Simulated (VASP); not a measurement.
# TiRh (P4/mmm) in VASP: further runs

Runs on TiRh. Level: r2SCAN. Tasks: single point.

All numbers are computed with VASP 6.6.1; they aren't measurements. Logs are shortened: lines on timing, memory, paths and dates and some standing lists are left out, and cuts for length are marked.

### Step 1. The cell of the first run

It takes space group P4/mmm (No. 123, tetragonal). Conventional cell: a = 2.949 Å, b = 2.949 Å, c = 3.300 Å, α = 90.00°, β = 90.00°, γ = 90.00°. Ti (site symmetry 4/mmm) has 8 Rh at 2.66 Å and 6 Ti at 2.95 to 3.30 Å within 3.5 Å. Within 3.5 Å of Rh (site symmetry 4/mmm) lie 8 Ti at 2.66 Å and 6 Rh at 2.95 to 3.30 Å.

### Step 2. Single point, r2SCAN

Input file POSCAR:

```
TiRh
1.0
    2.9489653120      0.0000000000      0.0000000000
    0.0000000000      2.9489653120      0.0000000000
    0.0000000000      0.0000000000      3.2997000000
Ti Rh
1 1
Direct
    0.5000000000      0.5000000000      0.5000000000
    0.0000000000      0.0000000000      0.0000000000
```

Input file INCAR.step1:

```
SYSTEM = TiRh
PREC = Accurate ; ENCUT = 520
ISMEAR = 1 ; SIGMA = 0.2
LREAL = .False. ; LASPH = .True.
NELM = 60 ; NBANDS = 20
GGA = PE ; ALGO = Normal
EDIFF = 1E-4 ; LWAVE = .True.
LCHARG = .False.
```

Input file INCAR.step2:

```
SYSTEM = TiRh
PREC = Accurate ; ENCUT = 520
EDIFF = 1E-6 ; ISMEAR = 1
SIGMA = 0.2 ; LREAL = .False.
LASPH = .True. ; NELM = 60
ALGO = Normal ; ISIF = 2
LWAVE = .False. ; LCHARG = .False.
METAGGA = R2SCAN ; LMIXTAU = .True.
NBANDS = 20 ; ISTART = 1
```

Input file KPOINTS:

```
regular mesh
0
Gamma
  16 16 14
  0 0 0
```

Potentials or basis: VASP PAW PBE potentials, release 64 (Ti_sv, Rh_pv).

Launch:

```bash
$ cat potpaw_PBE.64/Ti_sv/POTCAR potpaw_PBE.64/Rh_pv/POTCAR > POTCAR
$ cp INCAR.step1 INCAR
$ mpirun -np 1 vasp_std > vasp.out
$ cp INCAR.step2 INCAR
$ mpirun -np 1 vasp_std > vasp.out
```

OUTCAR:

```text
SYSTEM = TiRh
   PREC = Accurate
   ENCUT = 520
   EDIFF = 1E-6
   ISMEAR = 1
   LREAL = .False.
   LASPH = .True.
   NELM = 60
   ISIF = 2
   METAGGA = R2SCAN
   ISTART = 1

 ion  position               nearest neighbor table
   1  0.500  0.500  0.500-   2 2.66   2 2.66   2 2.66   2 2.66   2 2.66   2 2.66   2 2.66   2 2.66

   2  0.000  0.000  0.000-   1 2.66   1 2.66   1 2.66   1 2.66   1 2.66   1 2.66   1 2.66   1 2.66

  LATTYP: Found a simple tetragonal cell.
 ALAT       =     2.9489653120
 C/A-ratio  =     1.1189348300

  Lattice vectors:

 A1 = (   2.9489653120,   0.0000000000,   0.0000000000)
 A2 = (   0.0000000000,   2.9489653120,   0.0000000000)
 A3 = (   0.0000000000,   0.0000000000,   3.2997000000)

Analysis of symmetry for initial positions (statically):
=====================================================================
 Subroutine PRICEL returns:
 Original cell was already a primitive cell.

 Routine SETGRP: Setting up the symmetry group for a
 simple tetragonal supercell.

 Subroutine GETGRP returns: Found 16 space group operations
 (whereof 16 operations were pure point group operations)
 out of a pool of 16 trial point group operations.

The static configuration has the point symmetry D_4h.

Analysis of symmetry for dynamics (positions and initial velocities):
=====================================================================
 Subroutine PRICEL returns:
 Original cell was already a primitive cell.

 Routine SETGRP: Setting up the symmetry group for a
 simple tetragonal supercell.

 Subroutine GETGRP returns: Found 16 space group operations
 (whereof 16 operations were pure point group operations)
 out of a pool of 16 trial point group operations.

The dynamic configuration has the point symmetry D_4h.

 Subroutine INISYM returns: Found 16 space group operations
 (whereof 16 operations are pure point group operations),
 and found     1 'primitive' translations

----------------------------------------------------------------------------------------

                                     Primitive cell

  volume of cell :      28.6955

  direct lattice vectors                    reciprocal lattice vectors
     2.948965312  0.000000000  0.000000000     0.339101988  0.000000000  0.000000000
     0.000000000  2.948965312  0.000000000     0.000000000  0.339101988  0.000000000
     0.000000000  0.000000000  3.299700000     0.000000000  0.000000000  0.303057854

  length of vectors
     2.948965312  2.948965312  3.299700000     0.339101988  0.339101988  0.303057854

  position of ions in fractional coordinates (direct lattice)
     0.500000000  0.500000000  0.500000000
     0.000000000  0.000000000  0.000000000

  ion indices of the primitive-cell ions
   primitive index   ion index
                 1           1
                 2           2

----------------------------------------------------------------------------------------

 KPOINTS: regular mesh

Automatic generation of k-mesh.
 Grid dimensions read from file:
 generate k-points for:   16   16   14

 Generating k-lattice:

  Cartesian coordinates                     Fractional coordinates (reciprocal lattice)
     0.021193874  0.000000000  0.000000000     0.062500000  0.000000000  0.000000000
     0.000000000  0.021193874  0.000000000     0.000000000  0.062500000  0.000000000
     0.000000000  0.000000000  0.021646990     0.000000000  0.000000000  0.071428571

  Length of vectors
     0.021193874  0.021193874  0.021646990

  Shift w.r.t. Gamma in fractional coordinates (k-lattice)
     0.000000000  0.000000000  0.000000000

 Subroutine IBZKPT returns following result:
 ===========================================

 Found    360 irreducible k-points:

 Following reciprocal coordinates:
            Coordinates               Weight
  0.000000  0.000000  0.000000      1.000000
  0.062500  0.000000  0.000000      4.000000
  0.125000  0.000000  0.000000      4.000000
  0.187500  0.000000  0.000000      4.000000
  0.250000  0.000000  0.000000      4.000000
  0.312500  0.000000  0.000000      4.000000
[... 16 lines left out ...]
  0.437500  0.125000  0.000000      8.000000
  0.500000  0.125000  0.000000      4.000000
 [... further k-points ...]
   k-points           NKPTS =    360   k-points in BZ     NKDIM =    360   number of bands    NBANDS=     20
   number of dos      NEDOS =    301   number of ions     NIONS =      2
   total plane-waves  NPLWV =  16128
   dimension x,y,z NGX =    24 NGY =   24 NGZ =   28
   dimension x,y,z NGXF=    48 NGYF=   48 NGZF=   56
   ions per type =               1   1
   NGX,Y,Z   is equivalent  to a cutoff of  13.53, 13.53, 14.11 a.u.
   NGXF,Y,Z  is equivalent  to a cutoff of  27.06, 27.06, 28.21 a.u.
 SYSTEM =  TiRh
   PREC   = accura    normal or accurate (medium, high low for compatibility)
   ISTART =      1    job   : 0-new  1-cont  2-samecut
   ICHARG =      0    charge: 1-file 2-atom 10-const
   ISPIN  =      1    spin polarized calculation?
   LNONCOLLINEAR =      F non collinear calculations
   LSORBIT =      F    spin-orbit coupling
   LASPH  =      T    aspherical Exc in radial PAW
   ENCUT  =  520.0 eV  38.22 Ry    6.18 a.u.   5.48  5.48  6.14*2*pi/ulx,y,z
   NELM   =     60;   NELMIN=  2; NELMDL=  0     # of ELM steps
   EDIFF  = 0.1E-05   stopping-criterion for ELM
   LREAL  =      F    real-space projection
   EDIFFG = 0.1E-04   stopping-criterion for IOM
   NSW    =      0    number of steps for IOM
   IBRION =     -1    ionic relax: 0-MD 1-quasi-New 2-CG
   NFREE  =      0    steps in history (QN), initial steepest desc. (CG)
   ISIF   =      2    stress and relaxation
   ISYM   =      2    0-nonsym 1-usesym 2-fastsym
   POTIM  = 0.5000    time-step for ionic-motion
   TEBEG  =    0.0;   TEEND  =   0.0 temperature during run
   PSTRESS=    0.0 pullay stress
   NELECT =      27.0000    total number of electrons
   NUPDOWN=      -1.0000    fix difference up-down
   EMIN   =  10.00;   EMAX   =-10.00  energy-range for DOS
   EFERMI =   0.00;   METHOD = LEGACY
   ISMEAR =     1;   SIGMA  =   0.20  broadening in eV -4-tet -1-fermi 0-gaus
   EFERMI_NEDOS =   21; number of points for ismear=-14 and -15
   IALGO  =     38    algorithm
   IMIX   =      4    mixing-type and parameters
     AMIX     =   0.40;   BMIX     =  1.00
     AMIX_MAG =   1.60;   BMIX_MAG =  1.00
  volume/ion in A,a.u.               =      14.35        96.82
  Fermi-wavevector in a.u.,A,eV,Ry     =   1.604199  3.031496 35.013960  2.573453
  Thomas-Fermi vector in A             =   2.700741
   LORBIT       =      0    0 simple, 1 ext, 2 COOP (PROOUT), +10 PAW based schemes
   METAGGA = R2SCAN    functional components
   LHFCALC =     F    Hartree Fock is set to
   AEXX    =    0.0000 exact exchange contribution
   IVDW    =     0    specifies the selected vdW correction
   LEPSILON=     F    determine dielectric tensor
   LRPA    =     F    only Hartree local field effects (RPA)
 non-spin polarized calculation
 Methfessel and Paxton  Order N= 1 SIGMA  =   0.20
  energy-cutoff  :      520.00
  volume of cell :       28.70
 maximum number of plane-waves:       805
 NGX is ok and might be reduce to    24
   NGX = 11   NGY = 11   NGZ = 13

 number of electron      26.9999996 magnetization

 Free energy of the ion-electron system (eV)
  ---------------------------------------------------
  ext. energy  EPLUGINS =         0.00000000
  ---------------------------------------------------
  free energy    TOTEN  =       -38.66451614 eV

  energy without entropy =      -38.66256652  energy(sigma->0) =      -38.66386626

 E-fermi :  11.3980     XC(G=0): -14.2151

 val. band max:       11.3973361194   @ k =   0.3750   0.0000   0.2143
 cond. band min:      11.4013701998   @ k =   0.5000   0.0625   0.4286
 fundamental gap:      0.0040340804
 Fermi energy:        11.3979525945

 k-point     1 :       0.0000    0.0000    0.0000
  band No.  band energies     occupation
      1     -48.5048      2.00000
      2     -37.0150      2.00000
      3     -36.9791      2.00000
      4     -36.9791      2.00000
      5     -23.6414      2.00000
      6     -23.5340      2.00000
[... 12 lines left out ...]
     19      18.3844      0.00000
     20      21.9705      0.00000

 k-point     2 :       0.0625    0.0000    0.0000
  band No.  band energies     occupation
      1     -48.5035      2.00000
      2     -37.0142      2.00000
      3     -36.9853      2.00000
      4     -36.9785      2.00000
      5     -23.6410      2.00000
      6     -23.5476      2.00000
[... 12 lines left out ...]
     19      18.7135      0.00000
     20      21.5884      0.00000

 k-point     3 :       0.1250    0.0000    0.0000
  band No.  band energies     occupation
      1     -48.4999      2.00000
      2     -37.0118      2.00000
      3     -37.0030      2.00000
      4     -36.9766      2.00000
      5     -23.6398      2.00000
      6     -23.5861      2.00000
[... 12 lines left out ...]
     19      19.5434      0.00000
     20      20.6272      0.00000

 k-point     4 :       0.1875    0.0000    0.0000
  band No.  band energies     occupation
      1     -48.4946      2.00000
      2     -37.0293      2.00000
      3     -37.0083      2.00000
      4     -36.9738      2.00000
      5     -23.6436      2.00000
      6     -23.6381      2.00000
[... 12 lines left out ...]
     19      19.4004      0.00000
     20      20.6509      0.00000

 k-point     5 :       0.2500    0.0000    0.0000
  band No.  band energies     occupation
      1     -48.4883      2.00000
      2     -37.0602      2.00000
      3     -37.0042      2.00000
      4     -36.9704      2.00000
      5     -23.7108      2.00000
      6     -23.6360      2.00000
[... 12 lines left out ...]
     19      18.1313      0.00000
     20      21.9122      0.00000

 k-point     6 :       0.3125    0.0000    0.0000
  band No.  band energies     occupation
      1     -48.4820      2.00000
      2     -37.0909      2.00000
      3     -37.0001      2.00000
      4     -36.9671      2.00000
      5     -23.7774      2.00000
      6     -23.6340      2.00000
[... 12 lines left out ...]
     19      16.9765      0.00000
     20      23.2604      0.00000

 k-point     7 :       0.3750    0.0000    0.0000
  band No.  band energies     occupation
      1     -48.4767      2.00000
      2     -37.1169      2.00000
      3     -36.9966      2.00000
      4     -36.9643      2.00000
      5     -23.8335      2.00000
      6     -23.6323      2.00000
[... 12 lines left out ...]
     19      16.0838      0.00000
     20      24.6424      0.00000
[... 277 lines left out ...]
 k-point    20 :       0.2500    0.1250    0.0000
  band No.  band energies     occupation
      1     -48.4831      2.00000
      2     -37.0587      2.00000
      3     -37.0014      2.00000
      4     -36.9952      2.00000
      5     -23.7049      2.00000
      6     -23.6323      2.00000
[... 12 lines left out ...]
     19      18.6383      0.00000
     20      22.3109      0.00000

 k-point    21 :       0.3125    0.1250    0.0000
  band No.  band energies     occupation
      1     -48.4766      2.00000
      2     -37.0898      2.00000
      3     -36.9974      2.00000
      4     -36.9923      2.00000
      5     -23.7698      2.00000
      6     -23.6295      2.00000
[... 12 lines left out ...]
     19      17.3737      0.00000
     20      23.5364      0.00000

 k-point    22 :       0.3750    0.1250    0.0000
  band No.  band energies     occupation
      1     -48.4711      2.00000
      2     -37.1161      2.00000
      3     -36.9941      2.00000
      4     -36.9899      2.00000
      5     -23.8244      2.00000
      6     -23.6271      2.00000
[... 12 lines left out ...]
     19      16.3218      0.00000
     20      24.8357      0.00000

 k-point    23 :       0.4375    0.1250    0.0000
  band No.  band energies     occupation
      1     -48.4675      2.00000
      2     -37.1336      2.00000
      3     -36.9918      2.00000
      4     -36.9882      2.00000
      5     -23.8607      2.00000
      6     -23.6255      2.00000
[... 12 lines left out ...]
     19      15.6350      0.00000
     20      26.0087      0.00000

 k-point    24 :       0.5000    0.1250    0.0000
  band No.  band energies     occupation
      1     -48.4662      2.00000
      2     -37.1397      2.00000
      3     -36.9910      2.00000
      4     -36.9876      2.00000
      5     -23.8734      2.00000
      6     -23.6249      2.00000
[... 12 lines left out ...]
     19      15.4057      0.00000
     20      26.5560      0.00000

 [... further k-points ...]
[... 5 lines left out ...]
  --------------------------------------------------------------------------------------
  -------------------------------------------------------------------------------------
  Total        1.0045413      1.0045413      1.4868017      0.0000000      0.0000000      0.0000000
  in kB       56.0873095     56.0873095     83.0137150      0.0000000      0.0000000      0.0000000
  external PRESSURE =      65.0627780 kB  Pullay stress =       0.0000000 kB

 VOLUME and BASIS-vectors are now :
 -----------------------------------------------------------------------------
  energy-cutoff  :      520.00
  volume of cell :       28.70
      direct lattice vectors                 reciprocal lattice vectors
     2.948965312  0.000000000  0.000000000     0.339101988  0.000000000  0.000000000
     0.000000000  2.948965312  0.000000000     0.000000000  0.339101988  0.000000000
     0.000000000  0.000000000  3.299700000     0.000000000  0.000000000  0.303057854

 POSITION                                       TOTAL-FORCE (eV/Angst)
 -----------------------------------------------------------------------------------
      1.47448      1.47448      1.64985         0.000000      0.000000      0.000000
      0.00000      0.00000      0.00000         0.000000      0.000000      0.000000
 -----------------------------------------------------------------------------------
    total drift:                                0.000000      0.000000     -0.000000

  FREE ENERGIE OF THE ION-ELECTRON SYSTEM (eV)
  ---------------------------------------------------
  free  energy   TOTEN  =       -38.6645161395 eV

  energy  without entropy=      -38.6625665159  energy(sigma->0) =      -38.66386626
```

It took 18 min on 1 thread of AMD EPYC 7R13 (Zen 3), shared host; peak memory 0.29 GiB.

Results:

```yaml
Free_energy: -38.6645 eV
Pressure: 6.5 GPa
```

Levels at points of the mesh, in eV from the Fermi level:
```
           k point  band 10  band 11  band 12  band 13  band 14  band 15  band 16  band 17
(0.00, 0.00, 0.00)    -5.68    -2.77    -2.77    -2.06     0.37     1.36     2.74     2.81
(0.50, 0.00, 0.00)    -3.55    -3.46    -2.82    -1.97    -1.05    -0.26     0.64     1.29
(0.50, 0.50, 0.00)    -4.65    -4.65    -0.47     0.73     1.35     1.35     2.16     3.03
(0.00, 0.00, 0.50)    -4.18    -2.61    -2.61    -1.63    -1.42    -0.52     0.80     0.80
(0.50, 0.00, 0.50)    -3.72    -3.56    -1.48     0.12     0.43     0.48     0.86     2.71
(0.50, 0.50, 0.50)    -4.36    -2.29    -1.79    -1.79    -1.14    -0.44     2.52     3.07
```

Caveat: the PAW data sets were made with another functional, which shifts forces and pressure a little.

### Step 3. Single point, r2SCAN

This run uses another cell than the first one, of 14.69 Å³/atom, 1.024 times its volume.

Input file POSCAR:

```
TiRh
1.0
    2.8752000000      0.0000000000      0.0000000000
    0.0000000000      2.8752000000      0.0000000000
    0.0000000000      0.0000000000      3.5535000000
Ti Rh
1 1
Direct
    0.5000000000      0.5000000000      0.5000000000
    0.0000000000      0.0000000000      0.0000000000
```

Input file INCAR.step1:

```
ALGO = Normal
EDIFF = 1E-4
ENCUT = 520
GGA = PE
ISMEAR = 1
LASPH = True
LCHARG = False
LREAL = False
LWAVE = True
NBANDS = 20
NELM = 80
PREC = Accurate
SIGMA = 0.2
```

Input file INCAR.step2:

```
ALGO = Normal
EDIFF = 1E-7
ENCUT = 520
ISIF = 2
ISMEAR = 1
ISTART = 1
LASPH = True
LCHARG = True
LELF = True
LMIXTAU = True
LREAL = False
LVHAR = True
LWAVE = False
METAGGA = R2SCAN
NBANDS = 20
NELM = 80
PREC = Accurate
SIGMA = 0.2
```

Input file KPOINTS:

```
k-points
0
Gamma
  16 16 14
```

Potentials or basis: VASP PAW PBE potentials, release 64 (Ti_sv, Rh_pv).

Launch:

```bash
$ cat potpaw_PBE.64/Ti_sv/POTCAR potpaw_PBE.64/Rh_pv/POTCAR > POTCAR
$ cp INCAR.step1 INCAR
$ mpirun -np 1 vasp_std > vasp.out
$ cp INCAR.step2 INCAR
$ mpirun -np 1 vasp_std > vasp.out
```

Run time: 25 min. Hardware: 1 thread of AMD EPYC 7R13 (Zen 3), shared host; peak memory 0.29 GiB.

It converged, with:

```yaml
Free_energy: -38.6504 eV
Pressure: 1.2 GPa
```

Stress tensor (GPa, compression positive):
```
 4.32  0.00  0.00
 0.00  4.32  0.00
 0.00  0.00 -4.98
```

Levels at points of the mesh, in eV from the Fermi level:
| k point | band 11 | band 12 | band 13 | band 14 | band 15 | band 16 |
| --- | --- | --- | --- | --- | --- | --- |
| (0.00, 0.00, 0.00) | -2.35 | -2.35 | -1.18 | 0.11 | 1.62 | 2.97 |
| (0.50, 0.00, 0.00) | -2.95 | -2.23 | -1.51 | -0.61 | -0.48 | 1.08 |
| (0.50, 0.50, 0.00) | -4.57 | 0.27 | 1.36 | 2.25 | 2.25 | 2.86 |
| (0.00, 0.00, 0.50) | -1.95 | -1.95 | -1.23 | -1.11 | -0.93 | 1.37 |
| (0.50, 0.00, 0.50) | -2.68 | -1.86 | 0.58 | 0.59 | 0.64 | 0.80 |
| (0.50, 0.50, 0.50) | -2.26 | -1.31 | -1.31 | -1.10 | 0.28 | 2.48 |

Caveat: the PAW data sets were made with another functional, which shifts forces and pressure a little.
